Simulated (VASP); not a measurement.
# TiPd (P4/mmm) in VASP: single point with PBEsol

Aim: the single point of TiPd with PBEsol.

All numbers are computed with VASP 6.6.1; they aren't measurements. Logs are shortened: lines on timing, memory, paths and dates and some standing lists are left out, and cuts for length are marked.

## (1) The cell of the first run

The structure is tetragonal, space group P4/mmm (No. 123). The conventional cell has a = 3.021 Å, b = 3.021 Å, c = 3.339 Å, α = 90.00°, β = 90.00°, γ = 90.00°. Within 3.6 Å of Ti (site symmetry 4/mmm) lie 8 Pd at 2.71 Å and 6 Ti at 3.02 to 3.34 Å. Pd (site symmetry 4/mmm) has 8 Ti at 2.71 Å and 6 Pd at 3.02 to 3.34 Å within 3.6 Å.

## (2) Single point, PBEsol (strain -0.050 along x and y, +0.050 along z)

File INCAR:

```
  PREC = Accurate
  ENCUT = 520
  EDIFF = 1E-7
  ISMEAR = 0
  SIGMA = 0.15
  LREAL = False
  LASPH = True
  NELM = 80
  ALGO = Fast
  ISIF = 2
  LWAVE = False
  LCHARG = True
  GGA = PS
  LELF = True
  LVHAR = True
  NBANDS = 18
```

File KPOINTS:

```
Automatic mesh
0
Gamma
  16 16 16
```

File POSCAR:

```
TiPd
1.0
    3.0210000000      0.0000000000      0.0000000000
    0.0000000000      3.0210000000      0.0000000000
    0.0000000000      0.0000000000      3.3390000000
Ti Pd
1 1
Direct
    0.5000000000      0.5000000000      0.5000000000
    0.0000000000      0.0000000000      0.0000000000
```

Potentials or basis: VASP PAW PBE potentials, release 64 (Ti_sv, Pd).

Command:

```
$ cat potpaw_PBE.64/Ti_sv/POTCAR potpaw_PBE.64/Pd/POTCAR > POTCAR
$ mpirun -np 1 vasp_std > vasp.out
```

OUTCAR:

```text
PREC = Accurate
   ENCUT = 520
   EDIFF = 1E-7
   ISMEAR = 0
   LREAL = False
   LASPH = True
   NELM = 80
   ISIF = 2
   GGA = PS

 ion  position               nearest neighbor table
   1  0.500  0.500  0.500-   2 2.71   2 2.71   2 2.71   2 2.71   2 2.71   2 2.71   2 2.71   2 2.71

   2  0.000  0.000  0.000-   1 2.71   1 2.71   1 2.71   1 2.71   1 2.71   1 2.71   1 2.71   1 2.71

  LATTYP: Found a simple tetragonal cell.
 ALAT       =     3.0210000000
 C/A-ratio  =     1.1052631579

  Lattice vectors:

 A1 = (   3.0210000000,   0.0000000000,   0.0000000000)
 A2 = (   0.0000000000,   3.0210000000,   0.0000000000)
 A3 = (   0.0000000000,   0.0000000000,   3.3390000000)

Analysis of symmetry for initial positions (statically):
=====================================================================
 Subroutine PRICEL returns:
 Original cell was already a primitive cell.

 Routine SETGRP: Setting up the symmetry group for a
 simple tetragonal supercell.

 Subroutine GETGRP returns: Found 16 space group operations
 (whereof 16 operations were pure point group operations)
 out of a pool of 16 trial point group operations.

The static configuration has the point symmetry D_4h.

Analysis of symmetry for dynamics (positions and initial velocities):
=====================================================================
 Subroutine PRICEL returns:
 Original cell was already a primitive cell.

 Routine SETGRP: Setting up the symmetry group for a
 simple tetragonal supercell.

 Subroutine GETGRP returns: Found 16 space group operations
 (whereof 16 operations were pure point group operations)
 out of a pool of 16 trial point group operations.

The dynamic configuration has the point symmetry D_4h.

 Subroutine INISYM returns: Found 16 space group operations
 (whereof 16 operations are pure point group operations),
 and found     1 'primitive' translations

----------------------------------------------------------------------------------------

                                     Primitive cell

  volume of cell :      30.4732

  direct lattice vectors                    reciprocal lattice vectors
     3.021000000  0.000000000  0.000000000     0.331016220  0.000000000  0.000000000
     0.000000000  3.021000000  0.000000000     0.000000000  0.331016220  0.000000000
     0.000000000  0.000000000  3.339000000     0.000000000  0.000000000  0.299490866

  length of vectors
     3.021000000  3.021000000  3.339000000     0.331016220  0.331016220  0.299490866

  position of ions in fractional coordinates (direct lattice)
     0.500000000  0.500000000  0.500000000
     0.000000000  0.000000000  0.000000000

  ion indices of the primitive-cell ions
   primitive index   ion index
                 1           1
                 2           2

----------------------------------------------------------------------------------------

 KPOINTS: Automatic mesh

Automatic generation of k-mesh.
 Grid dimensions read from file:
 generate k-points for:   16   16   16

 Generating k-lattice:

  Cartesian coordinates                     Fractional coordinates (reciprocal lattice)
     0.020688514  0.000000000  0.000000000     0.062500000  0.000000000  0.000000000
     0.000000000  0.020688514  0.000000000     0.000000000  0.062500000  0.000000000
     0.000000000  0.000000000  0.018718179     0.000000000  0.000000000  0.062500000

  Length of vectors
     0.020688514  0.020688514  0.018718179

  Shift w.r.t. Gamma in fractional coordinates (k-lattice)
     0.000000000  0.000000000  0.000000000

 Subroutine IBZKPT returns following result:
 ===========================================

 Found    405 irreducible k-points:

 Following reciprocal coordinates:
            Coordinates               Weight
  0.000000  0.000000  0.000000      1.000000
  0.062500  0.000000  0.000000      4.000000
  0.125000  0.000000  0.000000      4.000000
  0.187500  0.000000  0.000000      4.000000
  0.250000  0.000000  0.000000      4.000000
  0.312500  0.000000  0.000000      4.000000
[... 16 lines left out ...]
  0.437500  0.125000  0.000000      8.000000
  0.500000  0.125000  0.000000      4.000000
 [... further k-points ...]
   k-points           NKPTS =    405   k-points in BZ     NKDIM =    405   number of bands    NBANDS=     18
   number of dos      NEDOS =    301   number of ions     NIONS =      2
   total plane-waves  NPLWV =  16128
   dimension x,y,z NGX =    24 NGY =   24 NGZ =   28
   dimension x,y,z NGXF=    48 NGYF=   48 NGZF=   56
   ions per type =               1   1
   NGX,Y,Z   is equivalent  to a cutoff of  13.21, 13.21, 13.94 a.u.
   NGXF,Y,Z  is equivalent  to a cutoff of  26.41, 26.41, 27.88 a.u.
 SYSTEM =  unknown system
   PREC   = accura    normal or accurate (medium, high low for compatibility)
   ISTART =      0    job   : 0-new  1-cont  2-samecut
   ICHARG =      2    charge: 1-file 2-atom 10-const
   ISPIN  =      1    spin polarized calculation?
   LNONCOLLINEAR =      F non collinear calculations
   LSORBIT =      F    spin-orbit coupling
   LASPH  =      T    aspherical Exc in radial PAW
   ENCUT  =  520.0 eV  38.22 Ry    6.18 a.u.   5.62  5.62  6.21*2*pi/ulx,y,z
   NELM   =     80;   NELMIN=  2; NELMDL= -5     # of ELM steps
   EDIFF  = 0.1E-06   stopping-criterion for ELM
   LREAL  =      F    real-space projection
   EDIFFG = 0.1E-05   stopping-criterion for IOM
   NSW    =      0    number of steps for IOM
   IBRION =     -1    ionic relax: 0-MD 1-quasi-New 2-CG
   NFREE  =      0    steps in history (QN), initial steepest desc. (CG)
   ISIF   =      2    stress and relaxation
   ISYM   =      2    0-nonsym 1-usesym 2-fastsym
   POTIM  = 0.5000    time-step for ionic-motion
   TEBEG  =    0.0;   TEEND  =   0.0 temperature during run
   PSTRESS=    0.0 pullay stress
   NELECT =      22.0000    total number of electrons
   NUPDOWN=      -1.0000    fix difference up-down
   EMIN   =  10.00;   EMAX   =-10.00  energy-range for DOS
   EFERMI =   0.00;   METHOD = LEGACY
   ISMEAR =     0;   SIGMA  =   0.15  broadening in eV -4-tet -1-fermi 0-gaus
   EFERMI_NEDOS =   21; number of points for ismear=-14 and -15
   IALGO  =     68    algorithm
   IMIX   =      4    mixing-type and parameters
     AMIX     =   0.40;   BMIX     =  1.00
     AMIX_MAG =   1.60;   BMIX_MAG =  1.00
  volume/ion in A,a.u.               =      15.24       102.82
  Fermi-wavevector in a.u.,A,eV,Ry     =   1.468621  2.775291 29.345698  2.156848
  Thomas-Fermi vector in A             =   2.584097
   LORBIT       =      0    0 simple, 1 ext, 2 COOP (PROOUT), +10 PAW based schemes
   GGA     = PS    functional components
   LHFCALC =     F    Hartree Fock is set to
   AEXX    =    0.0000 exact exchange contribution
   IVDW    =     0    specifies the selected vdW correction
   LEPSILON=     F    determine dielectric tensor
   LRPA    =     F    only Hartree local field effects (RPA)
 non-spin polarized calculation
 RMM-DIIS sequential band-by-band and
 Gauss-broadening in eV      SIGMA  =   0.15
  energy-cutoff  :      520.00
  volume of cell :       30.47
 maximum number of plane-waves:       836
 NGX is ok and might be reduce to    24
   NGX = 11   NGY = 11   NGZ = 13

 number of electron      21.9999996 magnetization

 Free energy of the ion-electron system (eV)
  ---------------------------------------------------
  ext. energy  EPLUGINS =         0.00000000
  ---------------------------------------------------
  free energy    TOTEN  =       -15.29537313 eV

  energy without entropy =      -15.26155472  energy(sigma->0) =      -15.27846392

 E-fermi :  10.2148     XC(G=0): -12.7429

 val. band max:       10.2147990729   @ k =   0.5000   0.1250   0.3750
 cond. band min:      10.2161352265   @ k =   0.2500   0.0625   0.1250
 fundamental gap:      0.0013361536
 Fermi energy:        10.2148444925

 k-point     1 :       0.0000    0.0000    0.0000
  band No.  band energies     occupation
      1     -46.9324      2.00000
      2     -23.2587      2.00000
      3     -23.1269      2.00000
      4     -23.1269      2.00000
      5       2.6379      2.00000
      6       4.7248      2.00000
[... 10 lines left out ...]
     17      19.5121      0.00000
     18      19.5122      0.00000

 k-point     2 :       0.0625    0.0000    0.0000
  band No.  band energies     occupation
      1     -46.9313      2.00000
      2     -23.2580      2.00000
      3     -23.1372      2.00000
      4     -23.1262      2.00000
      5       2.7178      2.00000
      6       4.7626      2.00000
[... 10 lines left out ...]
     17      19.1346      0.00000
     18      19.7044      0.00000

 k-point     3 :       0.1250    0.0000    0.0000
  band No.  band energies     occupation
      1     -46.9283      2.00000
      2     -23.2561      2.00000
      3     -23.1666      2.00000
      4     -23.1243      2.00000
      5       2.9527      2.00000
      6       4.8630      2.00000
[... 10 lines left out ...]
     17      18.1991      0.00000
     18      20.2466      0.00000

 k-point     4 :       0.1875    0.0000    0.0000
  band No.  band energies     occupation
      1     -46.9238      2.00000
      2     -23.2533      2.00000
      3     -23.2102      2.00000
      4     -23.1213      2.00000
      5       3.3269      2.00000
      6       5.0097      2.00000
[... 375 lines left out ...]
      4     -23.1478      2.00000
      5       4.9829      2.00000
      6       5.6663      2.00000
[... 10 lines left out ...]
     17      22.1756      0.00000
     18      22.2324      0.00000

 k-point    23 :       0.4375    0.1250    0.0000
  band No.  band energies     occupation
      1     -46.9019      2.00000
      2     -23.3770      2.00000
      3     -23.2377      2.00000
      4     -23.1455      2.00000
      5       5.3083      2.00000
      6       5.8034      2.00000
[... 10 lines left out ...]
     17      23.0928      0.00000
     18      23.3808      0.00000

 k-point    24 :       0.5000    0.1250    0.0000
  band No.  band energies     occupation
      1     -46.9008      2.00000
      2     -23.3869      2.00000
      3     -23.2370      2.00000
      4     -23.1446      2.00000
      5       5.4364      2.00000
      6       5.8866      2.00000
[... 10 lines left out ...]
     17      23.6730      0.00000
     18      24.5045      0.00000

 [... further k-points ...]

------------------------ aborting loop because EDIFF is reached ----------------------------------------

  FORCE on cell =-STRESS in cart. coord.  units (eV):
  Direction    XX          YY          ZZ          XY          YZ          ZX
  --------------------------------------------------------------------------------------
  -------------------------------------------------------------------------------------
  Total       -0.1012180     -0.1012180      0.6079151      0.0000000      0.0000000      0.0000000
  in kB       -5.3217002     -5.3217002     31.9621231      0.0000000      0.0000000      0.0000000
  external PRESSURE =       7.1062409 kB  Pullay stress =       0.0000000 kB

 VOLUME and BASIS-vectors are now :
 -----------------------------------------------------------------------------
  energy-cutoff  :      520.00
  volume of cell :       30.47
      direct lattice vectors                 reciprocal lattice vectors
     3.021000000  0.000000000  0.000000000     0.331016220  0.000000000  0.000000000
     0.000000000  3.021000000  0.000000000     0.000000000  0.331016220  0.000000000
     0.000000000  0.000000000  3.339000000     0.000000000  0.000000000  0.299490866

 POSITION                                       TOTAL-FORCE (eV/Angst)
 -----------------------------------------------------------------------------------
      1.51050      1.51050      1.66950         0.000000      0.000000      0.000000
      0.00000      0.00000      0.00000         0.000000      0.000000      0.000000
 -----------------------------------------------------------------------------------
    total drift:                                0.000000      0.000000     -0.000000

  FREE ENERGIE OF THE ION-ELECTRON SYSTEM (eV)
  ---------------------------------------------------
  free  energy   TOTEN  =       -15.2953731257 eV

  energy  without entropy=      -15.2615547201  energy(sigma->0) =      -15.27846392
```

Run time: 2.9 min. Hardware: 1 thread of Intel Xeon 6975P-C (Granite Rapids), shared host; peak memory 0.34 GiB.

What came out:

* Free energy: -15.2954 eV
* Pressure: 0.7 GPa
* Band gap on the k mesh: zero (bands 11 and 12 overlap by 2.67 eV)

Caveat: the cell differs from its parent crystal (strain -0.050 along x and y, +0.050 along z); the PAW data sets were made with another functional, which shifts forces and pressure a little.
